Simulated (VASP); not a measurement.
# HfPbO3 (Pm-3m) in VASP: relaxation of cell and atoms with r2SCAN

Aim: the relaxation of cell and atoms of HfPbO3 with r2SCAN.

Program: VASP 6.6.1. These are calculated values, not measurements. Logs are shortened: lines on timing, memory, paths and dates and some standing lists are left out, and cuts for length are marked.

### 1 The cell of the first run

It takes space group Pm-3m (No. 221, cubic). Conventional cell: a = 4.132 Å, b = 4.132 Å, c = 4.132 Å, α = 90.00°, β = 90.00°, γ = 90.00°. Within 2.7 Å of Hf (site symmetry m-3m) lie 6 O at 2.07 Å. Pb (site symmetry m-3m) has 12 O at 2.92 Å and 8 Hf at 3.58 Å within 3.8 Å. Within 2.7 Å of O (site symmetry 4/mmm) lie 2 Hf at 2.07 Å.

### 2 Relaxation of cell and atoms, r2SCAN

POSCAR reads:

```
HfPbO3
1.0
    4.1323272581      0.0000000000      0.0000000000
    0.0000000000      4.1323272581      0.0000000000
    0.0000000000      0.0000000000      4.1323272581
Hf Pb O
1 1 3
Direct
    0.5000000000      0.5000000000      0.5000000000
    0.0000000000      0.0000000000      0.0000000000
    0.0000000000      0.5000000000      0.5000000000
    0.5000000000      0.0000000000      0.5000000000
    0.5000000000      0.5000000000      0.0000000000
```

INCAR.step1 reads:

```
PREC = Accurate ; ENCUT = 600
ISMEAR = 0 ; SIGMA = 0.01
LREAL = F ; LASPH = T
NELM = 60 ; GGA = PE
ALGO = Normal ; EDIFF = 1E-4
LWAVE = T ; LCHARG = F
```

INCAR.step2 reads:

```
PREC = Accurate ; ENCUT = 600
EDIFF = 1E-6 ; ISMEAR = 0
SIGMA = 0.01 ; LREAL = F
LASPH = T ; NELM = 60
ALGO = Normal ; ISIF = 3
LWAVE = F ; LCHARG = F
METAGGA = R2SCAN ; LMIXTAU = T
IBRION = 2 ; NSW = 80
EDIFFG = -0.001 ; ISTART = 1
```

KPOINTS reads:

```
regular mesh
0
Gamma
  6 6 6
```

Potentials or basis: VASP PAW PBE potentials, release 64 (Hf_pv, Pb_d, O).

Command:

```console
> cat potpaw_PBE.64/Hf_pv/POTCAR potpaw_PBE.64/Pb_d/POTCAR potpaw_PBE.64/O/POTCAR > POTCAR
> cp INCAR.step1 INCAR
> mpirun -np 1 vasp_std > vasp.out
> cp INCAR.step2 INCAR
> mpirun -np 1 vasp_std > vasp.out
```

OUTCAR:

```text
PREC = Accurate
   ENCUT = 600
   EDIFF = 1E-6
   ISMEAR = 0
   LREAL = F
   LASPH = T
   NELM = 60
   ISIF = 3
   METAGGA = R2SCAN
   IBRION = 2
   NSW = 80
   EDIFFG = -0.001
   ISTART = 1

 ion  position               nearest neighbor table
   1  0.500  0.500  0.500-   3 2.07   4 2.07   5 2.07   5 2.07   4 2.07   3 2.07   2 3.58   2 3.58
                             2 3.58   2 3.58   2 3.58   2 3.58   2 3.58   2 3.58
   2  0.000  0.000  0.000-   3 2.92   4 2.92   5 2.92   3 2.92   4 2.92   3 2.92   5 2.92   3 2.92
                             4 2.92   5 2.92   4 2.92   5 2.92   1 3.58   1 3.58   1 3.58   1 3.58
   3  0.000  0.500  0.500-   1 2.07   1 2.07   2 2.92   2 2.92   2 2.92   2 2.92
   4  0.500  0.000  0.500-   1 2.07   1 2.07   2 2.92   2 2.92   2 2.92   2 2.92
   5  0.500  0.500  0.000-   1 2.07   1 2.07   2 2.92   2 2.92   2 2.92   2 2.92

  LATTYP: Found a simple cubic cell.
 ALAT       =     4.1323272581

  Lattice vectors:

 A1 = (   4.1323272581,   0.0000000000,   0.0000000000)
 A2 = (   0.0000000000,   4.1323272581,   0.0000000000)
 A3 = (   0.0000000000,   0.0000000000,   4.1323272581)

Analysis of symmetry for initial positions (statically):
=====================================================================
 Subroutine PRICEL returns:
 Original cell was already a primitive cell.

 Routine SETGRP: Setting up the symmetry group for a
 simple cubic supercell.

 Subroutine GETGRP returns: Found 48 space group operations
 (whereof 48 operations were pure point group operations)
 out of a pool of 48 trial point group operations.

The static configuration has the point symmetry O_h .

Analysis of symmetry for dynamics (positions and initial velocities):
=====================================================================
 Subroutine PRICEL returns:
 Original cell was already a primitive cell.

 Routine SETGRP: Setting up the symmetry group for a
 simple cubic supercell.

 Subroutine GETGRP returns: Found 48 space group operations
 (whereof 48 operations were pure point group operations)
 out of a pool of 48 trial point group operations.

The dynamic configuration has the point symmetry O_h .

 Subroutine INISYM returns: Found 48 space group operations
 (whereof 48 operations are pure point group operations),
 and found     1 'primitive' translations

----------------------------------------------------------------------------------------

                                     Primitive cell

  volume of cell :      70.5642

  direct lattice vectors                    reciprocal lattice vectors
     4.132327258  0.000000000  0.000000000     0.241994387  0.000000000  0.000000000
     0.000000000  4.132327258  0.000000000     0.000000000  0.241994387  0.000000000
     0.000000000  0.000000000  4.132327258     0.000000000  0.000000000  0.241994387

  length of vectors
     4.132327258  4.132327258  4.132327258     0.241994387  0.241994387  0.241994387

  position of ions in fractional coordinates (direct lattice)
     0.500000000  0.500000000  0.500000000
     0.000000000  0.000000000  0.000000000
     0.000000000  0.500000000  0.500000000
     0.500000000  0.000000000  0.500000000
     0.500000000  0.500000000  0.000000000

  ion indices of the primitive-cell ions
   primitive index   ion index
                 1           1
                 2           2
                 3           3
                 4           4
                 5           5

----------------------------------------------------------------------------------------

 KPOINTS: regular mesh

Automatic generation of k-mesh.
 Grid dimensions read from file:
 generate k-points for:    6    6    6

 Generating k-lattice:

  Cartesian coordinates                     Fractional coordinates (reciprocal lattice)
     0.040332398  0.000000000  0.000000000     0.166666667  0.000000000  0.000000000
     0.000000000  0.040332398  0.000000000     0.000000000  0.166666667  0.000000000
     0.000000000  0.000000000  0.040332398     0.000000000  0.000000000  0.166666667

  Length of vectors
     0.040332398  0.040332398  0.040332398

  Shift w.r.t. Gamma in fractional coordinates (k-lattice)
     0.000000000  0.000000000  0.000000000

 Subroutine IBZKPT returns following result:
 ===========================================

 Found     20 irreducible k-points:

 Following reciprocal coordinates:
            Coordinates               Weight
  0.000000  0.000000  0.000000      1.000000
  0.166667  0.000000  0.000000      6.000000
  0.333333  0.000000  0.000000      6.000000
  0.500000  0.000000  0.000000      3.000000
  0.166667  0.166667  0.000000     12.000000
  0.333333  0.166667  0.000000     24.000000
[... 12 lines left out ...]
  0.500000  0.500000  0.333333      6.000000
  0.500000  0.500000  0.500000      1.000000
   k-points           NKPTS =     20   k-points in BZ     NKDIM =     20   number of bands    NBANDS=     25
   number of dos      NEDOS =    301   number of ions     NIONS =      5
   total plane-waves  NPLWV =  46656
   dimension x,y,z NGX =    36 NGY =   36 NGZ =   36
   dimension x,y,z NGXF=    72 NGYF=   72 NGZF=   72
   ions per type =               1   1   3
   NGX,Y,Z   is equivalent  to a cutoff of  14.48, 14.48, 14.48 a.u.
   NGXF,Y,Z  is equivalent  to a cutoff of  28.97, 28.97, 28.97 a.u.
 SYSTEM =  unknown system
   PREC   = accura    normal or accurate (medium, high low for compatibility)
   ISTART =      1    job   : 0-new  1-cont  2-samecut
   ICHARG =      0    charge: 1-file 2-atom 10-const
   ISPIN  =      1    spin polarized calculation?
   LNONCOLLINEAR =      F non collinear calculations
   LSORBIT =      F    spin-orbit coupling
   LASPH  =      T    aspherical Exc in radial PAW
   ENCUT  =  600.0 eV  44.10 Ry    6.64 a.u.   8.25  8.25  8.25*2*pi/ulx,y,z
   NELM   =     60;   NELMIN=  2; NELMDL=  0     # of ELM steps
   EDIFF  = 0.1E-05   stopping-criterion for ELM
   LREAL  =      F    real-space projection
   EDIFFG = -.1E-02   stopping-criterion for IOM
   NSW    =     80    number of steps for IOM
   IBRION =      2    ionic relax: 0-MD 1-quasi-New 2-CG
   NFREE  =      1    steps in history (QN), initial steepest desc. (CG)
   ISIF   =      3    stress and relaxation
   ISYM   =      2    0-nonsym 1-usesym 2-fastsym
   POTIM  = 0.5000    time-step for ionic-motion
   TEBEG  =    0.0;   TEEND  =   0.0 temperature during run
   PSTRESS=    0.0 pullay stress
   NELECT =      42.0000    total number of electrons
   NUPDOWN=      -1.0000    fix difference up-down
   EMIN   =  10.00;   EMAX   =-10.00  energy-range for DOS
   EFERMI =   0.00;   METHOD = LEGACY
   ISMEAR =     0;   SIGMA  =   0.01  broadening in eV -4-tet -1-fermi 0-gaus
   EFERMI_NEDOS =   21; number of points for ismear=-14 and -15
   IALGO  =     38    algorithm
   IMIX   =      4    mixing-type and parameters
     AMIX     =   0.40;   BMIX     =  1.00
     AMIX_MAG =   1.60;   BMIX_MAG =  1.00
  volume/ion in A,a.u.               =      14.11        95.24
  Fermi-wavevector in a.u.,A,eV,Ry     =   1.377093  2.602328 25.801880  1.896385
  Thomas-Fermi vector in A             =   2.502278
   LORBIT       =      0    0 simple, 1 ext, 2 COOP (PROOUT), +10 PAW based schemes
   METAGGA = R2SCAN    functional components
   LHFCALC =     F    Hartree Fock is set to
   AEXX    =    0.0000 exact exchange contribution
   IVDW    =     0    specifies the selected vdW correction
   LEPSILON=     F    determine dielectric tensor
   LRPA    =     F    only Hartree local field effects (RPA)
 conjugate gradient relaxation of ions
 non-spin polarized calculation
 Gauss-broadening in eV      SIGMA  =   0.01
  energy-cutoff  :      600.00
  volume of cell :       70.56
 maximum number of plane-waves:      2373
 NGX is ok and might be reduce to    36
   NGX = 17   NGY = 17   NGZ = 17

--------------------------------------- Ionic step        1  -------------------------------------------

 number of electron      41.9999992 magnetization

 Free energy of the ion-electron system (eV)
  ---------------------------------------------------
  ext. energy  EPLUGINS =         0.00000000
  ---------------------------------------------------
  free energy    TOTEN  =      -133.35080785 eV

  energy without entropy =     -133.35080785  energy(sigma->0) =     -133.35080785

------------------------ aborting loop because EDIFF is reached ----------------------------------------

  FORCE on cell =-STRESS in cart. coord.  units (eV):
  Direction    XX          YY          ZZ          XY          YZ          ZX
  --------------------------------------------------------------------------------------
  -------------------------------------------------------------------------------------
  Total       -0.8462883     -0.8462883     -0.8462883     -0.0000000      0.0000000      0.0000000
  in kB      -19.2151957    -19.2151957    -19.2151957     -0.0000000      0.0000000      0.0000000
  external PRESSURE =     -19.2151957 kB  Pullay stress =       0.0000000 kB
[... 141 lines left out ...]
  energy  without entropy=     -133.3556159286  energy(sigma->0) =     -133.35561593

--------------------------------------- Ionic step        5  -------------------------------------------

 number of electron      41.9999990 magnetization

 Free energy of the ion-electron system (eV)
  ---------------------------------------------------
  ext. energy  EPLUGINS =         0.00000000
  ---------------------------------------------------
  free energy    TOTEN  =      -133.35561823 eV

  energy without entropy =     -133.35561823  energy(sigma->0) =     -133.35561823

 E-fermi :   4.0366     XC(G=0): -11.7449

 val. band max:        3.9371387643   @ k =   0.5000   0.0000   0.0000
 cond. band min:       6.8793544467   @ k =   0.5000   0.0000   0.0000
 fundamental gap:      2.9422156824
 Fermi energy:         4.0365923062

 k-point     1 :       0.0000    0.0000    0.0000
  band No.  band energies     occupation
      1     -25.6656      2.00000
      2     -25.6656      2.00000
      3     -25.6656      2.00000
      4     -14.2296      2.00000
      5     -13.5033      2.00000
      6     -13.5033      2.00000
[... 581 lines left out ...]
  FREE ENERGIE OF THE ION-ELECTRON SYSTEM (eV)
  ---------------------------------------------------
  free  energy   TOTEN  =      -133.3556182253 eV

  energy  without entropy=     -133.3556182253  energy(sigma->0) =     -133.35561823

 reached required accuracy - stopping structural energy minimisation
```

It took 13 min on 1 thread of Intel Xeon 8259CL, shared host; peak memory 0.26 GiB.

Results:

```
Free energy                           : -133.3556 eV
Relaxed volume                        : 13.96 Å³/atom
Relaxed cell                          : a = 4.118 Å, b = 4.118 Å, c = 4.118 Å, α = 90.00°, β = 90.00°, γ = 90.00°
Space group after relaxing (to 0.1 Å) : Pm-3m (No. 221)
Energy gained by relaxing             : 1.0 meV/atom
Ionic steps                           : 5
Pressure after relaxing               : 0.0 GPa
Band gap on the k mesh                : 2.94 eV
```

Step by step:
```
step  energy change (eV)  largest force (eV/Å)  pressure (GPa)  volume (Å³)
   1              0.0000                0.0000           -1.92        70.56
   2              0.0026                0.0000            2.62        68.85
   3             -0.0048                0.0000            0.07        69.78
   4             -0.0048                0.0000           -0.02        69.81
   5             -0.0048                0.0000            0.00        69.81
```

Final structure:
```xyz
5
Lattice="4.1175 0.0000 0.0000 0.0000 4.1175 0.0000 0.0000 0.0000 4.1175" Properties=species:S:1:pos:R:3 pbc="T T T"
Hf    2.0588    2.0588    2.0588
Pb    0.0000    4.1175    4.1175
O     4.1175    2.0588    2.0588
O     2.0588    0.0000    2.0588
O     2.0588    2.0588    0.0000
```

Caveat: the PAW data sets were made with another functional, which shifts forces and pressure a little; spin-orbit coupling is left out, which moves the levels of the heavy elements. A k mesh can miss the band edges.
